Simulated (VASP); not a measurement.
# RPA total energies of Li2O, part 2 of 6

Wanted: where the RPA puts the energy minimum of Li2O. The scan starts from a database cell, scaled to the smallest volume of the series. The cell is of the fluorite type, one of the forms listed for this formula. The start is a cell from a database of measured crystal structures.

VASP 6.6.1, plane waves and PAW; the level of theory is named at each step.

So far. Step 3 (Exact exchange, volume ratio 0.94): The Hartree-Fock energy on these orbitals is -8.4220 eV an atom. Step 4 (Empty bands, volume ratio 0.94): WAVECAR now holds 696 bands for 8 electrons. Its independent-particle dielectric tensor has xx, yy, zz = 3.0, 3.0, 3.0 on this mesh, which isn't tested for convergence in mesh or bands and lacks local fields.

## 5. RPA correlation, volume ratio 0.94

This step: RPA correlation on PBE orbitals; plane waves and PAW (O_GW, Li_GW) (VASP 6.6.1).

The RPA correlation energy follows from the response function on imaginary frequencies; VASP computes it for a row of response cutoffs and extrapolates.

Contents of INCAR:

```
SYSTEM = Li2O
PREC = Accurate
ENCUT = 560
ISMEAR = 0
SIGMA = 0.05
LREAL = .FALSE.
GGA = PE
NBANDS = 696
ALGO = ACFDT
ENCUTGW = 200
NOMEGA = 12
PRECFOCK = Fast
LWAVE = .FALSE.
LCHARG = .FALSE.
```

Contents of POSCAR:

```
Li2O
1.0
    0.0000000000      2.2579459806      2.2579459806
    2.2579459806      0.0000000000      2.2579459806
    2.2579459806      2.2579459806      0.0000000000
O Li
1 2
Direct
    0.0000000000      0.0000000000      0.0000000000
    0.7500000000      0.7500000000      0.7500000000
    0.2500000000      0.2500000000      0.2500000000
```

Contents of KPOINTS:

```
Automatic mesh
0
Gamma
4 4 4
0 0 0
```

The projector-augmented-wave data sets are O_GW and Li_GW (PBE family, release 64).

Started as:

```sh
$ mpirun -np 8 vasp_std
```

Output:

```text
[banner, memory and clock lines left out]
running    8 mpi-ranks, on    1 nodes
 distrk:  each k-point on    8 cores,    1 groups
 distr:  one band on    1 cores,    8 groups

 POSCAR found type information on POSCAR O Li
 POSCAR found :  2 types and       3 ions
 [... a notice as in an earlier step ...]

 LDA part: xc-table for (Slater+PW92), standard interpolation
 found WAVECAR, reading the header
 POSCAR, INCAR and KPOINTS ok, starting setup
 FFT: planning ... GRIDC
 FFT: planning ... GRID_SOFT
 FFT: planning ... GRID
 reading WAVECAR
 the WAVECAR file was read successfully
 initial charge from wavefunction
 available memory per node:     44.17 GB, setting MAXMEM to     45227

 The Fermi energy was updated, please check that it is located mid-gap
 values below the HOMO (VB) or above the LUMO (CB) will cause erroneous energies
 E-fermi :   0.4247

 the WAVEDER file was read successfully
 set NWRITE>2 for more details about minimax calculation
 number of imaginary grid points requested:      12
 number of distinct grids requested:  1
 quadrature errors minimized for energies in [ 0.512E+01, 0.568E+03 ]
 bosonic grid (T=0, re) determined with error: 0.2321E-08
 bosonic grid (re): 0.2321E-08
       1.1033       3.5374       6.7171      11.3650      18.6091
      30.3164      49.6932      82.4307     139.1324     241.6842
     447.7959    1027.9489
energies w=
    0.000    1.103    0.000    3.537    0.000    6.717    0.000   11.365
    0.000   18.609    0.000   30.316    0.000   49.693    0.000   82.431
    0.000  139.132    0.000  241.684    0.000  447.796    0.000 1027.949
 responsefunction array rank=     176
 LDA part: xc-table for (Slater+PW92), standard interpolation

 min. memory requirement per mpi rank    114.6 MB, per node    917.0 MB

 allocating   2 responsefunctions rank=   176
 shmem allocating  12 responsefunctions rank=   176
 response function shared by NCSHMEM nodes    1
 Doing            2  frequencies on each core in blocks of           12
NQ=   1    0.0000    0.0000    0.0000,
|.........|.........|.........|.........
 performed       2125000 updates of chi_q(r,r)
 total number of BLAS operations        485.73 Gflops
NQ=   2    0.2500    0.0000    0.0000,
|.........|.........|.........|.........
 performed       4250000 updates of chi_q(r,r)
 total number of BLAS operations        868.37 Gflops
NQ=   3    0.5000    0.0000    0.0000,
|.........|.........|.........|.........
 performed       6375000 updates of chi_q(r,r)
 total number of BLAS operations       1282.25 Gflops
NQ=   4    0.2500    0.2500    0.0000,
|.........|.........|.........|.........
 performed       8500000 updates of chi_q(r,r)
 total number of BLAS operations       1659.81 Gflops
NQ=   5    0.5000    0.2500    0.0000,
|.........|.........|.........|.........
 performed      10625000 updates of chi_q(r,r)
 total number of BLAS operations       2017.37 Gflops
NQ=   6   -0.2500    0.2500    0.0000,
|.........|.........|.........|.........
 performed      12750000 updates of chi_q(r,r)
 total number of BLAS operations       2370.02 Gflops
NQ=   7    0.5000    0.5000    0.0000,
|.........|.........|.........|.........
 performed      14875000 updates of chi_q(r,r)
 total number of BLAS operations       2752.67 Gflops
NQ=   8   -0.2500    0.5000    0.2500,
|.........|.........|.........|.........
 performed      17000000 updates of chi_q(r,r)
 total number of BLAS operations       3105.32 Gflops
 entering main loop
```

The job ended after 28 s (8 MPI ranks of Intel Xeon 6975P-C (Granite Rapids), shared host; peak memory 1.6 GiB; 3.6 min of CPU time).

OUTCAR, selected parts (step 5):

```text
   k-points           NKPTS =      8   k-points in BZ     NKDIM =     64   number of bands    NBANDS=    696

   NELECT =       8.0000    total number of electrons

 E-fermi :   0.4247

 Hartree contr. to MP2           -6.169604      0.000000

 Hartree contr. to MP2           -3.102657      0.000000

 Hartree contr. to MP2           -0.767269      0.000000

 Hartree contr. to MP2           -1.530231      0.000000

      cutoff energy     smooth cutoff   RPA   correlation   Hartree contr. to MP2

      cutoff energy     smooth cutoff   RPA   correlation   Hartree contr. to MP2
---------------------------------------------------------------------------------
            200.000           160.000      -10.2583552689      -16.5369217662
            190.476           152.381      -10.1167450595      -16.3450779564
            181.406           145.125       -9.9681329332      -16.1402430647
            172.768           138.214       -9.8144274541      -15.9244766396
            164.541           131.632       -9.6551932273      -15.6969814672
            156.705           125.364       -9.4875345932      -15.4532493164
            149.243           119.394       -9.3153644451      -15.1981763875
            142.136           113.709       -9.1391826056      -14.9327119529
  linear regression

  converged value                          -11.9128622031      -18.9241617903

[... 7 parts as in an earlier step ...]

[... 2 further parts left out ...]
```

This step gave:

* RPA correlation energy: -11.91 eV

Extrapolated by the program to an infinite response cutoff, the correlation energy is -3.9710 eV an atom. With exact exchange the total is -12.3929 eV an atom.

## 6. Comparison: r2SCAN, volume ratio 0.94

This step: r2SCAN; plane waves and PAW (O_GW, Li_GW) (VASP 6.6.1).

For comparison the same cell is computed with r2SCAN.

Contents of INCAR:

```
SYSTEM = Li2O
PREC = Accurate
ENCUT = 560
EDIFF = 1E-06
NELM = 100
ISMEAR = 0
SIGMA = 0.05
LREAL = .FALSE.
ALGO = Normal
METAGGA = R2SCAN
LASPH = .TRUE.
NBANDS = 10
LWAVE = .FALSE.
LCHARG = .FALSE.
KPAR = 8
```

POSCAR is that of step 5.

KPOINTS is that of step 5.

Started as:

```sh
$ mpirun -np 8 vasp_std
```

Output:

```text
[banner, memory and clock lines left out]
running    8 mpi-ranks, on    1 nodes
 distrk:  each k-point on    1 cores,    8 groups
 distr:  one band on    1 cores,    1 groups

 POSCAR found type information on POSCAR O Li
 POSCAR found :  2 types and       3 ions
 [... a notice as in an earlier step ...]

|                                                                             |
|               ----> ADVICE to this user running VASP <----                  |
|                                                                             |
|     You enforced a specific xc type in the INCAR file but a different       |
|     [... a line on the potential file left out ...]
|     I HOPE YOU KNOW WHAT YOU ARE DOING!                                     |
|                                                                             |

 LDA part: xc-table for (None), standard interpolation
 POSCAR, INCAR and KPOINTS ok, starting setup
 FFT: planning ... GRIDC
 FFT: planning ... GRID_SOFT
 FFT: planning ... GRID
 WAVECAR not read
 entering main loop
       N       E                     dE             d eps       ncg     rms          rms(c)
DAV:   1     0.318463817490E+02    0.31846E+02   -0.40939E+03   160   0.775E+02
DAV:   2    -0.181471777939E+02   -0.49994E+02   -0.42588E+02   184   0.191E+02
DAV:   3    -0.204377180975E+02   -0.22905E+01   -0.22815E+01   206   0.417E+01
DAV:   4    -0.204640315791E+02   -0.26313E-01   -0.26308E-01   184   0.522E+00
DAV:   5    -0.204645617356E+02   -0.53016E-03   -0.53015E-03   216   0.668E-01    0.698E+00
DAV:   6    -0.164136741001E+02    0.40509E+01   -0.78799E+00   228   0.191E+01    0.217E+00
DAV:   7    -0.165628335444E+02   -0.14916E+00   -0.14825E-01   166   0.281E+00    0.154E+00
DAV:   8    -0.166128858039E+02   -0.50052E-01   -0.84516E-02   160   0.547E+00    0.453E-01
DAV:   9    -0.166125634851E+02    0.32232E-03   -0.66494E-02   234   0.300E+00    0.386E-01
DAV:  10    -0.166102020731E+02    0.23614E-02   -0.14118E-02   234   0.135E+00    0.351E-02
DAV:  11    -0.166101644422E+02    0.37631E-04   -0.83848E-05   170   0.127E-01    0.180E-02
DAV:  12    -0.166101583480E+02    0.60942E-05   -0.27833E-05   238   0.570E-02    0.419E-03
DAV:  13    -0.166101577370E+02    0.61100E-06   -0.13419E-06   154   0.149E-02
   1 F= -.16610158E+02 E0= -.16610158E+02  d E =-.587175E-14
```

Elapsed: 8.8 s, on 8 MPI ranks; peak memory 1.2 GiB.

OUTCAR, selected parts (step 6):

```text
   NELECT =       8.0000    total number of electrons

 E-fermi :  -2.2922

 k-point     1 :       0.0000    0.0000    0.0000
  band No.  band energies     occupation
      1     -19.1192      2.00000
      2      -2.5478      2.00000
      3      -2.5478      2.00000
      4      -2.5478      2.00000
      5       3.9549      0.00000
      6      10.9006      0.00000
      7      10.9006      0.00000
      8      10.9006      0.00000
      9      18.3744      0.00000
    ...

  Total        0.7331006      0.7331006      0.7331006     -0.0000000      0.0000000      0.0000000
  in kB       51.0156629     51.0156629     51.0156629     -0.0000000      0.0000000      0.0000000
  external PRESSURE =      51.0156629 kB  Pullay stress =       0.0000000 kB

 POSITION                                       TOTAL-FORCE (eV/Angst)
 -----------------------------------------------------------------------------------
      0.00000      0.00000      0.00000         0.000000     -0.000000      0.000000
      3.38692      3.38692      3.38692        -0.000000     -0.000000      0.000000
      1.12897      1.12897      1.12897         0.000000      0.000000     -0.000000
 -----------------------------------------------------------------------------------
    total drift:                               -0.000000     -0.000000     -0.000000

  FREE ENERGIE OF THE ION-ELECTRON SYSTEM (eV)
  ---------------------------------------------------
  free  energy   TOTEN  =       -16.6101577370 eV

  energy  without entropy=      -16.6101577370  energy(sigma->0) =      -16.61015774

[... 8 parts as in an earlier step ...]

[... 8 further parts left out ...]
```

The PAW data sets were made with PBE, which is usual practice but a small mismatch for other functionals.

Numbers from this step:

* free energy (TOTEN): -16.61 eV
* Fermi energy: -2.292 eV
* pressure: 5.102 GPa
* gap on the k-mesh: 5.828 eV
* least direct gap on the k-mesh: 6.503 eV

Its energy is -5.5367 eV an atom, on a zero of its own.

## 7. Orbitals for comparison: HSE06, volume ratio 0.94

This step: PBE; plane waves and PAW (O_GW, Li_GW) (VASP 6.6.1).

A hybrid converges faster from good orbitals, so a cheap PBE run writes WAVECAR first.

Contents of INCAR:

```
SYSTEM = Li2O
PREC = Accurate
ENCUT = 560
EDIFF = 1E-05
NELM = 100
ISMEAR = 0
SIGMA = 0.05
LREAL = .FALSE.
ALGO = Normal
GGA = PE
NBANDS = 10
LORBIT = 11
LWAVE = .TRUE.
LCHARG = .FALSE.
KPAR = 8
```

POSCAR is that of step 6.

KPOINTS is that of step 6.

Started as:

```sh
$ mpirun -np 8 vasp_std
```

Output:

```text
[banner, memory and clock lines left out]
running    8 mpi-ranks, on    1 nodes
 distrk:  each k-point on    1 cores,    8 groups
 distr:  one band on    1 cores,    1 groups

 POSCAR found type information on POSCAR O Li
 POSCAR found :  2 types and       3 ions
 [... a notice as in an earlier step ...]

 LDA part: xc-table for (Slater+PW92), standard interpolation
 POSCAR, INCAR and KPOINTS ok, starting setup
 FFT: planning ... GRIDC
 FFT: planning ... GRID_SOFT
 FFT: planning ... GRID
 WAVECAR not read
 entering main loop
       N       E                     dE             d eps       ncg     rms          rms(c)
[... 10 cycles as in an earlier step ...]
DAV:  11    -0.142702351548E+02   -0.20026E-05   -0.23422E-05   178   0.383E-02
   1 F= -.14270235E+02 E0= -.14270235E+02  d E =-.116860E-20
 writing wavefunctions
```

It took 2.6 s on 8 MPI ranks; peak memory 1.2 GiB; 14 s of CPU time.

OUTCAR, selected parts (step 7):

```text
   NELECT =       8.0000    total number of electrons

 E-fermi :  -1.8088

 k-point     1 :       0.0000    0.0000    0.0000
  band No.  band energies     occupation
      1     -17.7498      2.00000
      2      -2.1312      2.00000
      3      -2.1312      2.00000
      4      -2.1312      2.00000
      5       3.6667      0.00000
      6      10.2217      0.00000
      7      10.2217      0.00000
      8      10.2217      0.00000
      9      17.6651      0.00000
    ...

  Total        1.1201627      1.1201627      1.1201627     -0.0000000     -0.0000000      0.0000000
  in kB       77.9508854     77.9508854     77.9508854     -0.0000000     -0.0000000      0.0000000
  external PRESSURE =      77.9508854 kB  Pullay stress =       0.0000000 kB

 POSITION                                       TOTAL-FORCE (eV/Angst)
 -----------------------------------------------------------------------------------
      0.00000      0.00000      0.00000         0.000000      0.000000      0.000000
      3.38692      3.38692      3.38692         0.000000     -0.000000     -0.000000
      1.12897      1.12897      1.12897        -0.000000     -0.000000      0.000000
 -----------------------------------------------------------------------------------
    total drift:                               -0.000000     -0.000000     -0.000000

  FREE ENERGIE OF THE ION-ELECTRON SYSTEM (eV)
  ---------------------------------------------------
  free  energy   TOTEN  =       -14.2702351548 eV

  energy  without entropy=      -14.2702351548  energy(sigma->0) =      -14.27023515

[... 8 parts as in an earlier step ...]

[... 9 further parts left out ...]
```

Numbers from this step:

```
free energy (TOTEN)            : -14.27 eV
Fermi energy                   : -1.809 eV
pressure                       : 7.795 GPa
gap on the k-mesh              : 5.113 eV
least direct gap on the k-mesh : 5.798 eV
```

The run ends at a pressure of 7.80 GPa.

## 8. Comparison: HSE06, volume ratio 0.94

This step: HSE06; plane waves and PAW (O_GW, Li_GW) (VASP 6.6.1).

For comparison the same cell is computed with HSE06.

Contents of INCAR:

```
SYSTEM = Li2O
PREC = Accurate
ENCUT = 560
EDIFF = 1E-06
NELM = 100
ISMEAR = 0
SIGMA = 0.05
LREAL = .FALSE.
ALGO = Normal
LHFCALC = .TRUE.
AEXX = 0.25
GGA = PE
HFSCREEN = 0.2
LASPH = .TRUE.
NBANDS = 10
PRECFOCK = Fast
LWAVE = .FALSE.
LCHARG = .FALSE.
KPAR = 8
```

POSCAR is that of step 7.

KPOINTS is that of step 7.

The run starts from files that an earlier step left in the folder.

Started as:

```sh
$ mpirun -np 8 vasp_std
```

Output:

```text
[banner, memory and clock lines left out]
running    8 mpi-ranks, on    1 nodes
 distrk:  each k-point on    1 cores,    8 groups
 distr:  one band on    1 cores,    1 groups

 POSCAR found type information on POSCAR O Li
 POSCAR found :  2 types and       3 ions
 [... a notice as in an earlier step ...]

 LDA part: xc-table for (Slater+PW92), standard interpolation
 found WAVECAR, reading the header
 POSCAR, INCAR and KPOINTS ok, starting setup
 FFT: planning ... GRIDC
 FFT: planning ... GRID_SOFT
 FFT: planning ... GRID
 reading WAVECAR
 the WAVECAR file was read successfully
 initial charge from wavefunction
 entering main loop
       N       E                     dE             d eps       ncg     rms          rms(c)
DAV:   1    -0.166775103853E+02   -0.16678E+02   -0.33463E-01   172   0.740E+00    0.326E-01
DAV:   2    -0.166780418461E+02   -0.53146E-03   -0.50391E-03   210   0.834E-01    0.228E-01
DAV:   3    -0.166774046883E+02    0.63716E-03   -0.99248E-04   196   0.172E-01    0.154E-01
DAV:   4    -0.166772036137E+02    0.20107E-03   -0.96654E-05   176   0.199E-01    0.896E-02
DAV:   5    -0.166771357451E+02    0.67869E-04   -0.43870E-05   172   0.143E-01    0.481E-02
DAV:   6    -0.166771170784E+02    0.18667E-04   -0.99323E-06   172   0.635E-02    0.274E-02
DAV:   7    -0.166771116407E+02    0.54377E-05   -0.41222E-06   164   0.301E-02    0.164E-02
DAV:   8    -0.166771103898E+02    0.12509E-05   -0.15294E-06   144   0.194E-02    0.989E-03
DAV:   9    -0.166771102342E+02    0.15562E-06   -0.50193E-07    86   0.127E-02
   1 F= -.16677110E+02 E0= -.16677110E+02  d E =-.755536E-13
```

Run time: 11 s. Hardware: 8 MPI ranks; peak memory 1.8 GiB; 78 s of CPU time.

Parts of OUTCAR (step 8):

```text
   k-points           NKPTS =      8   k-points in BZ     NKDIM =     64   number of bands    NBANDS=     10

   NELECT =       8.0000    total number of electrons

  exchange ACFDT corr.  =         0.00000000  see jH, gK, PRB 81, 115126

 E-fermi :  -3.1467

 k-point     1 :       0.0000    0.0000    0.0000
  band No.  band energies     occupation
      1     -20.4819      2.00000
      2      -3.3895      2.00000
      3      -3.3895      2.00000
      4      -3.3895      2.00000
      5       4.1248      0.00000
      6      10.9262      0.00000
      7      10.9262      0.00000
      8      10.9262      0.00000
      9      18.4551      0.00000
    ...

 POSITION                                       TOTAL-FORCE (eV/Angst)
 -----------------------------------------------------------------------------------
      0.00000      0.00000      0.00000        -0.000000     -0.000000      0.000000
      3.38692      3.38692      3.38692         0.000000      0.000000      0.000000
      1.12897      1.12897      1.12897        -0.000000     -0.000000     -0.000000
 -----------------------------------------------------------------------------------
    total drift:                               -0.000000     -0.000001     -0.000001

  FREE ENERGIE OF THE ION-ELECTRON SYSTEM (eV)
  ---------------------------------------------------
  free  energy   TOTEN  =       -16.6771102342 eV

  energy  without entropy=      -16.6771102342  energy(sigma->0) =      -16.67711023

[... 7 parts as in an earlier step ...]

[... 8 further parts left out ...]
```

The k-mesh is coarse for exact exchange; levels may shift by about 0.1 eV on a finer one.

Numbers from this step:

| Item | Value |
| --- | --- |
| free energy (TOTEN) | -16.68 eV |
| Fermi energy | -3.147 eV |
| gap on the k-mesh | 6.760 eV |
| least direct gap on the k-mesh | 7.514 eV |

Its energy is -5.5590 eV an atom, on a zero of its own.

## 9. Orbitals, volume ratio 0.97

This step: PBE; plane waves and PAW (O_GW, Li_GW) (VASP 6.6.1).

The same chain follows at a volume ratio of 0.97.

Contents of INCAR:

```
SYSTEM = Li2O
PREC = Accurate
ENCUT = 560
EDIFF = 1E-08
NELM = 100
ISMEAR = 0
SIGMA = 0.05
LREAL = .FALSE.
ALGO = Normal
GGA = PE
NBANDS = 10
LORBIT = 11
LWAVE = .TRUE.
LCHARG = .FALSE.
KPAR = 8
```

Contents of POSCAR:

```
Li2O
1.0
    0.0000000000      2.2817155798      2.2817155798
    2.2817155798      0.0000000000      2.2817155798
    2.2817155798      2.2817155798      0.0000000000
O Li
1 2
Direct
    0.0000000000      0.0000000000      0.0000000000
    0.7500000000      0.7500000000      0.7500000000
    0.2500000000      0.2500000000      0.2500000000
```

KPOINTS is that of step 8.

Started as:

```sh
$ mpirun -np 8 vasp_std
```

Output:

```text
[... set-up lines as in an earlier step ...]
 entering main loop
       N       E                     dE             d eps       ncg     rms          rms(c)
DAV:   1     0.283111996386E+02    0.28311E+02   -0.35929E+03   160   0.725E+02
DAV:   2    -0.140485595082E+02   -0.42360E+02   -0.34684E+02   184   0.182E+02
DAV:   3    -0.159910344281E+02   -0.19425E+01   -0.19360E+01   230   0.380E+01
DAV:   4    -0.160040995252E+02   -0.13065E-01   -0.13063E-01   184   0.301E+00
[...]
DAV:  13    -0.142991520128E+02   -0.79194E-07   -0.10286E-07   178   0.346E-03    0.181E-04
DAV:  14    -0.142991520459E+02   -0.33123E-07   -0.58552E-09   174   0.106E-03    0.194E-04
DAV:  15    -0.142991520502E+02   -0.42515E-08   -0.29410E-09    86   0.670E-04
   1 F= -.14299152E+02 E0= -.14299152E+02  d E =-.140191E-16
 writing wavefunctions
```

It took 3.2 s on 8 MPI ranks; peak memory 1.2 GiB.

Parts of OUTCAR (step 9):

```text
  Total        0.6838498      0.6838498      0.6838498      0.0000000      0.0000000      0.0000000
  in kB       46.1165488     46.1165488     46.1165488      0.0000000      0.0000000      0.0000000
  external PRESSURE =      46.1165488 kB  Pullay stress =       0.0000000 kB

 POSITION                                       TOTAL-FORCE (eV/Angst)
 -----------------------------------------------------------------------------------
      0.00000      0.00000      0.00000         0.000000     -0.000000      0.000000
      3.42257      3.42257      3.42257        -0.000000     -0.000000     -0.000000
      1.14086      1.14086      1.14086         0.000000      0.000000      0.000000
 -----------------------------------------------------------------------------------
    total drift:                                0.000000     -0.000000     -0.000000

  FREE ENERGIE OF THE ION-ELECTRON SYSTEM (eV)
  ---------------------------------------------------
  free  energy   TOTEN  =       -14.2991520502 eV

  energy  without entropy=      -14.2991520502  energy(sigma->0) =      -14.29915205

[... 1 part as in an earlier step ...]

[... 2 further parts left out ...]
[key lines of the parts left out:]
E-fermi :  -1.9075
```

The run ends at a pressure of 4.61 GPa.

(Part 2 of 6 ends here.)

[Lines on the potential files, build, host, timing and source positions are cut from VASP's logs without a mark.]

[Logs are printed without paths, hosts, clocks, repeated set-up lines and the standing remarks that a program may print on its own settings, such as how far it seeks lower states.]

[Hosts, paths, dates, database ids (printed as entryN), source tags and the programs' standing remarks are cut or masked in the printed files.]

[Pressures printed for these runs are not shown converged in the cutoff: they can be off by several GPa and have the wrong sign.]
